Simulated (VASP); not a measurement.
# Gap, carriers and strain in BaS (Fm-3m)

Aim: the gap of BaS, the masses at its band edges and their response to strain. The start is a cell from a database of measured crystal structures.

Main program and level: VASP 6.6.1; PBE; plane waves and PAW (Ba_sv, S), in the first sound run; inputs show where later runs differ.

**1. Starting point**

Symmetry: Fm-3m, No. 225, cubic system. Conventional cell: a = 6.388 Å, b = 6.388 Å, c = 6.388 Å, α = 90.00°, β = 90.00°, γ = 90.00°. Nearest to Ba lie 6 S at 3.19 Å. Nearest to S lie 6 Ba at 3.19 Å. Farther neighbours and most contacts between anions are not listed.

**2. Relaxation of the atoms**

The cell is kept as given; the atoms are relaxed first, so that no residual force shifts the band edges.

INCAR

```
SYSTEM = BaS
PREC = Accurate
ENCUT = 400
EDIFF = 1E-06
NELM = 100
ISMEAR = 0
SIGMA = 0.02
LREAL = .FALSE.
ALGO = Normal
GGA = PE
NBANDS = 14
LORBIT = 11
LWAVE = .FALSE.
LCHARG = .FALSE.
KPAR = 4
IBRION = 2
NSW = 40
ISIF = 2
EDIFFG = -0.005
```

POSCAR

```
BaS
1.0
    0.0000000000      3.1937500000      3.1937500000
    3.1937500000      0.0000000000      3.1937500000
    3.1937500000      3.1937500000      0.0000000000
Ba S
1 1
Direct
    0.0000000000      0.0000000000      0.0000000000
    0.5000000000      0.5000000000      0.5000000000
```

KPOINTS

```
Automatic mesh
0
Gamma
8 8 8
0 0 0
```

Potentials, in the order of the species: Ba_sv and S (PBE family, release 64).

Command:

```sh
> mpirun -np 4 vasp_std
```

Log:

```text
[banner, memory and clock lines left out]
running    4 mpi-ranks, on    1 nodes
 distrk:  each k-point on    1 cores,    4 groups
 distr:  one band on    1 cores,    1 groups

 POSCAR found type information on POSCAR BaS
 POSCAR found :  2 types and       2 ions
 LDA part: xc-table for (Slater+PW92), standard interpolation
 POSCAR, INCAR and KPOINTS ok, starting setup
 FFT: planning ... GRIDC
 FFT: planning ... GRID_SOFT
 FFT: planning ... GRID
 WAVECAR not read
 entering main loop
       N       E                     dE             d eps       ncg     rms          rms(c)
DAV:   1     0.727888523647E+02    0.72789E+02   -0.58401E+03   812   0.800E+02
DAV:   2    -0.634723929608E+01   -0.79136E+02   -0.71924E+02  1100   0.162E+02
DAV:   3    -0.105758038225E+02   -0.42286E+01   -0.41879E+01  1076   0.394E+01
DAV:   4    -0.106624066615E+02   -0.86603E-01   -0.86560E-01  1016   0.611E+00
DAV:   5    -0.106653522721E+02   -0.29456E-02   -0.29456E-02  1126   0.956E-01    0.481E+00
DAV:   6    -0.101662455046E+02    0.49911E+00   -0.79799E-01   998   0.528E+00    0.333E+00
DAV:   7    -0.101691572086E+02   -0.29117E-02   -0.21403E-01  1060   0.255E+00    0.211E+00
DAV:   8    -0.101822473341E+02   -0.13090E-01   -0.25816E-02   910   0.110E+00    0.213E-01
DAV:   9    -0.101829846145E+02   -0.73728E-03   -0.41581E-03  1040   0.460E-01    0.146E-01
DAV:  10    -0.101838228514E+02   -0.83824E-03   -0.95505E-04   902   0.198E-01    0.425E-02
DAV:  11    -0.101839260061E+02   -0.10315E-03   -0.13431E-04   992   0.692E-02    0.163E-02
DAV:  12    -0.101839298981E+02   -0.38921E-05   -0.75379E-06   968   0.180E-02    0.541E-03
DAV:  13    -0.101839297404E+02    0.15772E-06   -0.41148E-07   762   0.413E-03
   1 F= -.10183930E+02 E0= -.10183930E+02  d E =-.101839E+02
 curvature:   0.00 expect dE= 0.000E+00 dE for cont linesearch  0.000E+00
 trial: gam= 0.00000 g(F)=  0.376E-64 g(S)=  0.000E+00 ort = 0.000E+00 (trialstep = 0.100E+01)
 search vector abs. value=  0.100E-09
 reached required accuracy - stopping structural energy minimisation
```

Wall time 3.4 s (4 MPI ranks of Intel Xeon 6975P-C (Granite Rapids), shared host); peak memory 0.64 GiB; 11 s of CPU time.

The logs omit lines about the potential files and the build; timing stands in the text.

OUTCAR, selected parts (step 2):

```text
ion  position               nearest neighbor table
   1  0.000  0.000  0.000-   2 3.19   2 3.19   2 3.19   2 3.19   2 3.19   2 3.19
   2  0.500  0.500  0.500-   1 3.19   1 3.19   1 3.19   1 3.19   1 3.19   1 3.19

  LATTYP: Found a face centered cubic cell.
 ALAT       =     6.3875000000

 Subroutine GETGRP returns: Found 48 space group operations
 (whereof 48 operations were pure point group operations)

The static configuration has the point symmetry O_h .

 Found     29 irreducible k-points:

   k-points           NKPTS =     29   k-points in BZ     NKDIM =     29   number of bands    NBANDS=     14

   dimension x,y,z NGX =    30 NGY =   30 NGZ =   30
   dimension x,y,z NGXF=    60 NGYF=   60 NGZF=   60

   ENCUT  =  400.0 eV  29.40 Ry    5.42 a.u.   7.37  7.37  7.37*2*pi/ulx,y,z

   NELECT =      16.0000    total number of electrons

 k-points in reciprocal lattice and weights: Automatic mesh
   0.00000000  0.00000000  0.00000000       0.002
   0.12500000  0.00000000  0.00000000       0.016
   0.25000000  0.00000000  0.00000000       0.016
   0.37500000  0.00000000  0.00000000       0.016
   0.50000000  0.00000000  0.00000000       0.008
   0.12500000  0.12500000  0.00000000       0.012
   0.25000000  0.12500000  0.00000000       0.047
   0.37500000  0.12500000  0.00000000       0.047
   0.50000000  0.12500000  0.00000000       0.047
[...]
-0.37500000  0.50000000  0.12500000       0.023
  -0.25000000  0.50000000  0.25000000       0.012

 average (electrostatic) potential at core
       1 -36.7256       2 -87.6784

 E-fermi :   1.5754

 k-point     1 :       0.0000    0.0000    0.0000
  band No.  band energies     occupation
    ...
      4      -9.6750      2.00000
      5      -8.9071      2.00000
      6       1.4540      2.00000
      7       1.4540      2.00000
      8       1.4540      2.00000
      9       5.0516      0.00000
     10       5.3222      0.00000
     11       5.3222      0.00000
     12       5.3222      0.00000
     13       6.2489      0.00000
    ...

 k-point     2 :       0.1250    0.0000    0.0000
  band No.  band energies     occupation
    ...
      4      -9.6807      2.00000
      5      -8.5902      2.00000
      6       1.0451      2.00000
      7       1.2437      2.00000
      8       1.2438      2.00000
      9       5.3187      0.00000
     10       5.5557      0.00000
     11       5.5557      0.00000
     12       5.6588      0.00000
     13       6.7034      0.00000
    ...

 k-point     3 :       0.2500    0.0000    0.0000
  band No.  band energies     occupation
    ...
      4      -9.6943      2.00000
      5      -8.1276      2.00000
      6       0.3059      2.00000
      7       0.8276      2.00000
      8       0.8276      2.00000
      9       5.5560      0.00000
     10       6.2082      0.00000
     11       6.2082      0.00000
     12       6.8384      0.00000
     13       7.8423      0.00000
    ...

  Total        0.5806537      0.5806537      0.5806537      0.0000000      0.0000000     -0.0000000
  in kB       14.2789098     14.2789098     14.2789098      0.0000000      0.0000000     -0.0000000
  external PRESSURE =      14.2789098 kB  Pullay stress =       0.0000000 kB

  energy-cutoff  :      400.00
  volume of cell :       65.15
      direct lattice vectors                 reciprocal lattice vectors
     0.000000000  3.193750000  3.193750000    -0.156555773  0.156555773  0.156555773
     3.193750000  0.000000000  3.193750000     0.156555773 -0.156555773  0.156555773
     3.193750000  3.193750000  0.000000000     0.156555773  0.156555773 -0.156555773

 POSITION                                       TOTAL-FORCE (eV/Angst)
 -----------------------------------------------------------------------------------
      0.00000      0.00000      0.00000         0.000000     -0.000000      0.000000
      3.19375      3.19375      3.19375        -0.000000      0.000000     -0.000000
 -----------------------------------------------------------------------------------
    total drift:                               -0.000000      0.000000      0.000000

  FREE ENERGIE OF THE ION-ELECTRON SYSTEM (eV)
  ---------------------------------------------------
  free  energy   TOTEN  =       -10.1839297404 eV

  energy  without entropy=      -10.1839297404  energy(sigma->0) =      -10.18392974

 reached required accuracy - stopping structural energy minimisation

 total charge
# of ion       s       p       d       tot
------------------------------------------
    1        2.011   5.620   0.278   7.908
    2        1.321   2.429   0.000   3.750
--------------------------------------------------
tot          3.332   8.048   0.278  11.657

[... 3 further parts left out ...]
```

The gap is read on the k-mesh alone, so it is an upper bound where the band edges lie off the mesh. Harder data sets than Ba_sv exist (the GW ones), and pressures, volumes and forces can shift noticeably with them. The run keeps the 48 symmetry operations of its start, so it cannot find a distortion of lower symmetry.

The forces vanish from the start, and no atom moves.

Numbers from this step:

| Property | Result |
| --- | --- |
| SCF cycles | 13 |
| electrons | 16 |
| bands | 14 |
| irreducible k-points | 29 |
| symmetry operations | 48 |
| free energy (TOTEN) | -10.18 eV |
| Fermi energy | 1.575 eV |
| pressure | 1.428 GPa |
| metallic | no |
| valence top at k | 0, 0, 0 |
| conduction bottom at k | 0.5, 0.5, 0 |
| least direct gap at k | 0.5, 0.5, 0 |
| gap on the k-mesh | 2.107 eV |
| least direct gap on the k-mesh | 2.243 eV |

**3. Bands on a dense mesh**

A dense even mesh and a path are solved together, since either alone can miss a band edge.

INCAR, as its differences from that of step 2:

```diff
@@ -10,3 +10,3 @@
 GGA = PE
-NBANDS = 14
+NBANDS = 20
 LORBIT = 11
@@ -15,5 +15,2 @@
 KPAR = 4
-IBRION = 2
-NSW = 40
 ISIF = 2
-EDIFFG = -0.005
```

POSCAR is that of step 2.

KPOINTS

```
Automatic mesh
0
Gamma
12 12 12
0 0 0
```

KPOINTS_OPT

```
Line mode
24
Line-mode
Reciprocal
  0.00000000   0.00000000   0.00000000 GAMMA
  0.50000000   0.00000000   0.50000000 X

  0.50000000   0.00000000   0.50000000 X
  0.50000000   0.25000000   0.75000000 W

  0.50000000   0.25000000   0.75000000 W
  0.37500000   0.37500000   0.75000000 K

  0.37500000   0.37500000   0.75000000 K
  0.00000000   0.00000000   0.00000000 GAMMA

  0.00000000   0.00000000   0.00000000 GAMMA
  0.50000000   0.50000000   0.50000000 L

  0.50000000   0.50000000   0.50000000 L
  0.62500000   0.25000000   0.62500000 U

  0.62500000   0.25000000   0.62500000 U
  0.50000000   0.25000000   0.75000000 W

  0.50000000   0.25000000   0.75000000 W
  0.50000000   0.50000000   0.50000000 L

  0.50000000   0.50000000   0.50000000 L
  0.37500000   0.37500000   0.75000000 K

  0.62500000   0.25000000   0.62500000 U
  0.50000000   0.00000000   0.50000000 X
```

Command:

```sh
> mpirun -np 4 vasp_std
```

Log:

```text
[... set-up lines as in an earlier step ...]
 entering main loop
       N       E                     dE             d eps       ncg     rms          rms(c)
DAV:   1     0.650137976946E+02    0.65014E+02   -0.55409E+03  2880   0.562E+02
DAV:   2    -0.707939279412E+01   -0.72093E+02   -0.65837E+02  3784   0.131E+02
DAV:   3    -0.106070972210E+02   -0.35277E+01   -0.34979E+01  3784   0.271E+01
DAV:   4    -0.106638737144E+02   -0.56776E-01   -0.56747E-01  3640   0.345E+00
DAV:   5    -0.106653685564E+02   -0.14948E-02   -0.14948E-02  3556   0.479E-01    0.481E+00
DAV:   6    -0.101672256586E+02    0.49814E+00   -0.39171E-01  3272   0.370E+00    0.334E+00
DAV:   7    -0.101691451438E+02   -0.19195E-02   -0.16170E-01  3776   0.184E+00    0.206E+00
DAV:   8    -0.101845582806E+02   -0.15413E-01   -0.22339E-02  3332   0.892E-01    0.379E-01
DAV:   9    -0.101830561104E+02    0.15022E-02   -0.26043E-03  3312   0.300E-01    0.127E-01
DAV:  10    -0.101839273803E+02   -0.87127E-03   -0.11505E-03  3088   0.169E-01    0.231E-02
DAV:  11    -0.101839435650E+02   -0.16185E-04   -0.45685E-05  3656   0.332E-02    0.948E-03
DAV:  12    -0.101839461114E+02   -0.25464E-05   -0.40448E-06  3236   0.974E-03    0.577E-03
DAV:  13    -0.101839463731E+02   -0.26170E-06   -0.12649E-06  3176   0.535E-03
   1 F= -.10183946E+02 E0= -.10183946E+02  d E =-.978252E-16
 Start KPOINTS_OPT (optional k-point list driver)
k-point batch [1-72\240]
       N       E                     dE             ncg
DAV:   1    -0.335256795766E+04   -0.31114E+05     2880
DAV:   2    -0.841890238256E+04   -0.50663E+04     3764
DAV:   3    -0.866318335178E+04   -0.24428E+03     3848
DAV:   4    -0.866711677712E+04   -0.39334E+01     3548
DAV:   5    -0.866721766173E+04   -0.10088E+00     3600
DAV:   6    -0.866722068033E+04   -0.30186E-02     3576
DAV:   7    -0.866722078060E+04   -0.10026E-03     3524
DAV:   8    -0.866722078401E+04   -0.34122E-05     2424
DAV:   9    -0.866722078428E+04   -0.27281E-06     1924
[...]
k-point batch [217-240\240]
       N       E                     dE             ncg
DAV:   1     0.194363511790E+05   -0.12042E+05      960
DAV:   2     0.177861469797E+05   -0.16502E+04     1256
DAV:   3     0.177027468922E+05   -0.83400E+02     1252
DAV:   4     0.177014544076E+05   -0.12925E+01     1196
DAV:   5     0.177014220624E+05   -0.32345E-01     1200
DAV:   6     0.177014211227E+05   -0.93974E-03     1244
DAV:   7     0.177014210921E+05   -0.30517E-04     1168
DAV:   8     0.177014210911E+05   -0.10062E-05      856
DAV:   9     0.177014210910E+05   -0.93154E-07      704
```

Wall time 20 s (4 MPI ranks); peak memory 0.9 GiB; 78 s of CPU time.

Parts of OUTCAR (step 3):

```text
The static configuration has the point symmetry O_h .

 Found     72 irreducible k-points:

   k-points           NKPTS =     72   k-points in BZ     NKDIM =     72   number of bands    NBANDS=     20

   NELECT =      16.0000    total number of electrons

 E-fermi :   1.5560

 k-point     1 :       0.0000    0.0000    0.0000
  band No.  band energies     occupation
    ...
      4      -9.6751      2.00000
      5      -8.9072      2.00000
      6       1.4539      2.00000
      7       1.4539      2.00000
      8       1.4539      2.00000
      9       5.0516      0.00000
     10       5.3221      0.00000
     11       5.3221      0.00000
     12       5.3221      0.00000
     13       6.2488      0.00000
    ...

 k-point     2 :       0.0833    0.0000    0.0000
  band No.  band energies     occupation
    ...
      4      -9.6777      2.00000
      5      -8.7402      2.00000
      6       1.2548      2.00000
      7       1.3541      2.00000
      8       1.3541      2.00000
      9       5.2663      0.00000
     10       5.3889      0.00000
     11       5.4273      0.00000
     12       5.4273      0.00000
     13       6.4569      0.00000
    ...

  Total        0.5819018      0.5819018      0.5819018     -0.0000000      0.0000000      0.0000000
  in kB       14.3096014     14.3096014     14.3096014     -0.0000000      0.0000000      0.0000000
  external PRESSURE =      14.3096014 kB  Pullay stress =       0.0000000 kB

 POSITION                                       TOTAL-FORCE (eV/Angst)
 -----------------------------------------------------------------------------------
      0.00000      0.00000      0.00000        -0.000000      0.000000      0.000000
      3.19375      3.19375      3.19375         0.000000     -0.000000     -0.000000
 -----------------------------------------------------------------------------------
    total drift:                               -0.000000      0.000000      0.000000

  FREE ENERGIE OF THE ION-ELECTRON SYSTEM (eV)
  ---------------------------------------------------
  free  energy   TOTEN  =       -10.1839463731 eV

  energy  without entropy=      -10.1839463731  energy(sigma->0) =      -10.18394637

[... 7 parts as in an earlier step ...]

[... 6 further parts left out ...]
```

Numbers from this step:

```yaml
bands: 20
irreducible_k_points: 72
fermi_energy: 1.556 eV
pressure: 1.431 GPa
least_gap_on_mesh_and_path: 2.107 eV
least_direct_gap_on_mesh_and_path: 2.244 eV
```

The electronic bands at the labelled points (eV, zero at the valence-band top; v1 is the highest filled band, c1 the lowest empty one):

```
          point     v3     v2     v1    c1    c2    c3    c4
              Γ   0.00   0.00   0.00  3.60  3.87  3.87  3.87
0.52 of the way  -1.29  -0.17  -0.17  2.74  4.77  5.33  5.87
              X  -0.52  -0.14  -0.14  2.11  5.94  6.03  7.49
0.48 of the way  -0.63  -0.53  -0.30  2.71  6.09  6.25  6.84
              W  -1.12  -0.49  -0.49  4.29  4.29  6.30  6.88
0.48 of the way  -1.05  -0.53  -0.52  3.59  5.19  6.40  7.00
              K  -0.95  -0.61  -0.54  3.29  5.96  6.60  6.76
0.48 of the way  -1.45  -0.92  -0.35  4.12  4.79  5.06  6.00
              Γ   0.00   0.00   0.00  3.60  3.87  3.87  3.87
0.48 of the way  -1.09  -0.59  -0.59  4.07  4.68  4.68  5.28
              L  -1.94  -1.09  -1.09  5.54  5.69  6.31  6.31
0.52 of the way  -1.54  -0.92  -0.82  4.50  5.41  6.33  6.95
              U  -0.95  -0.61  -0.54  3.29  5.96  6.60  6.76
0.52 of the way  -1.05  -0.53  -0.52  3.59  5.19  6.40  7.00
              W  -1.12  -0.49  -0.49  4.29  4.29  6.30  6.88
0.48 of the way  -1.45  -0.84  -0.77  4.65  4.83  6.70  6.86
              L  -1.94  -1.09  -1.09  5.54  5.69  6.31  6.31
0.52 of the way  -1.54  -0.92  -0.82  4.50  5.41  6.33  6.95
              K  -0.95  -0.61  -0.54  3.29  5.96  6.60  6.76
      jump to U  -0.95  -0.61  -0.54  3.29  5.96  6.60  6.76
0.52 of the way  -0.53  -0.39  -0.27  2.42  6.28  6.30  6.91
              X  -0.52  -0.14  -0.14  2.11  5.94  6.03  7.49
```

Of the projections kept (Ba, S), the largest for each band there; the rest of the weight can lie on other orbitals:

```
point      v3      v2      v1       c1       c2       c3       c4
    Γ  S 0.97  S 0.97  S 0.97  Ba 0.50  Ba 1.00  Ba 1.00  Ba 1.00
    X  S 0.79  S 0.90  S 0.90  Ba 1.00  Ba 1.00  Ba 0.79  Ba 1.00
    W  S 0.85  S 0.81  S 0.81  Ba 0.80  Ba 0.80  Ba 0.87  Ba 1.00
    K  S 0.82  S 0.84  S 0.79  Ba 0.86  Ba 0.77  Ba 0.86  Ba 1.00
    Γ  S 0.97  S 0.97  S 0.97  Ba 0.50  Ba 1.00  Ba 1.00  Ba 1.00
    L  S 0.80  S 0.80  S 0.80  Ba 0.67  Ba 0.77  Ba 0.93  Ba 0.93
```

The electronic bands as a text plot (rows in eV, shown from -1.9 to 8.1 only):

```
    7.9 |       +            +               + +     +      +++
    7.5 |       ++++++++ +  +                 +  ++++        + ++
    7.1 |   +  +  + +++++     +        +    +  ++++++++   ++  ++
    6.6 |     +    +    ++   +        +    + ++++   ++ + +  +++
    6.2 |  +      ++++++  +++ ++        ++++++   +++  ++++++  +++
    5.8 |    + ++++     ++ + + +     + ++++   ++        +    +  +
    5.4 | +  +++    +  +  + + + +   + ++ +++++  +     +++++++
    5.0 |+++++       +     + ++  +++ ++ +  +     +   ++   +
    4.5 |  ++         +     + +++    + +    +      +++     +
    4.1 | ++          +   +  +++++ ++++      +    ++
    3.7 |++          + + +     ++++++         +  +          +
    3.3 |  ++       +   +                      ++            +
    2.9 |    +                                                +
    2.5 |     ++   +                                           +
    2.0 |       +++                                             +
    1.6 |
    1.2 |
    0.8 |
    0.4 |
   -0.1 |***********           ******                           *
   -0.5 | *     *****************   ***       *******       *****
   -0.9 |  *   *    ** *********     * ***********  ***********
   -1.3 |   ***       *   *  **       *      **   ****     **
   -1.7 |                  **          ******         *****
         Γ       X    W  K        Γ      L     U  W     L   K|U X
```

At this level the gap is 2.11 eV.

On this path the gap is indirect, 2.11 eV, with the valence top at Γ and the conduction bottom at X. The least direct gap is 2.24 eV.

(Continued in part 2 of 9.)

[Lines on the potential files, build, host, timing and source positions are cut from VASP's logs without a mark.]

[Logs are printed without paths, hosts, clocks, repeated set-up lines and the standing remarks that a program may print on its own settings, such as how far it seeks lower states.]

[Hosts, paths, dates, database ids (printed as entryN), source tags and the programs' standing remarks are cut or masked in the printed files.]

[In band tables of VASP the shares of atoms and orbitals are scaled to a sum of 1 inside the atoms' spheres.]

[Gaps and slopes under strain along one axis are those of the sampled path and mesh points; where strain splits equal valleys, another of them can be the edge.]
